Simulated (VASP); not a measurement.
Set up this calculation in VASP 6.6.1, as the native input.

| Property | Result |
| --- | --- |
| Task | single point |
| Functional | PBE |
| Potentials or basis | VASP PAW PBE potentials, release 64 (Se, Cu) |
| Cutoff | 750 eV |
| k mesh | 8 × 8 × 8 |
| Occupations | gaussian, width 0.02 eV |
| Spin | spin-orbit coupling, no magnetisation |
| Further INCAR settings | ALGO = Normal; EDIFF = 1e-08; NBANDS = 44 |

The structure of Cu2Se (Berzelianite) lies in POSCAR:

```
Cu2Se
1.0
    0.0000000000      2.9200000000      2.9200000000
    2.9200000000      0.0000000000      2.9200000000
    2.9200000000      2.9200000000      0.0000000000
Se Cu
1 2
Direct
    0.0000000000      0.0000000000      0.0000000000
    0.5000000000      0.5000000000      0.5000000000
    0.7500000000      0.7500000000      0.7500000000
```

These files were run (other wordings do the same):

INCAR

```
PREC = Accurate
ENCUT = 750
EDIFF = 1E-8
ISMEAR = 0
SIGMA = 0.02
LREAL = False
LASPH = True
NELM = 100
ALGO = Normal
ISIF = 2
LWAVE = False
LCHARG = False
LNONCOLLINEAR = True
MAGMOM = 0 0 0 0 0 0 0 0 0
LORBIT = 11
LSORBIT = True
GGA_COMPAT = False
LMAXMIX = 4
GGA = PE
NBANDS = 44
```

KPOINTS

```
regular mesh
0
Gamma
  8 8 8
```

Potentials or basis: VASP PAW PBE potentials, release 64 (Se, Cu).

The run is started by

```console
$ cat potpaw_PBE.64/Se/POTCAR potpaw_PBE.64/Cu/POTCAR > POTCAR
$ mpirun -np 1 vasp_ncl > vasp.out
```

It gave:

- Pressure: -1.3 GPa
- Valence electrons inside the program's atomic spheres: Se 3.77; Cu 9.87, 9.98

Caveat: the run has no spin polarisation.

Run time: 11 min on 1 thread of Intel(R) Xeon(R) Platinum 8488C (Sapphire Rapids), on a shared host, peak memory 0.62 GiB.
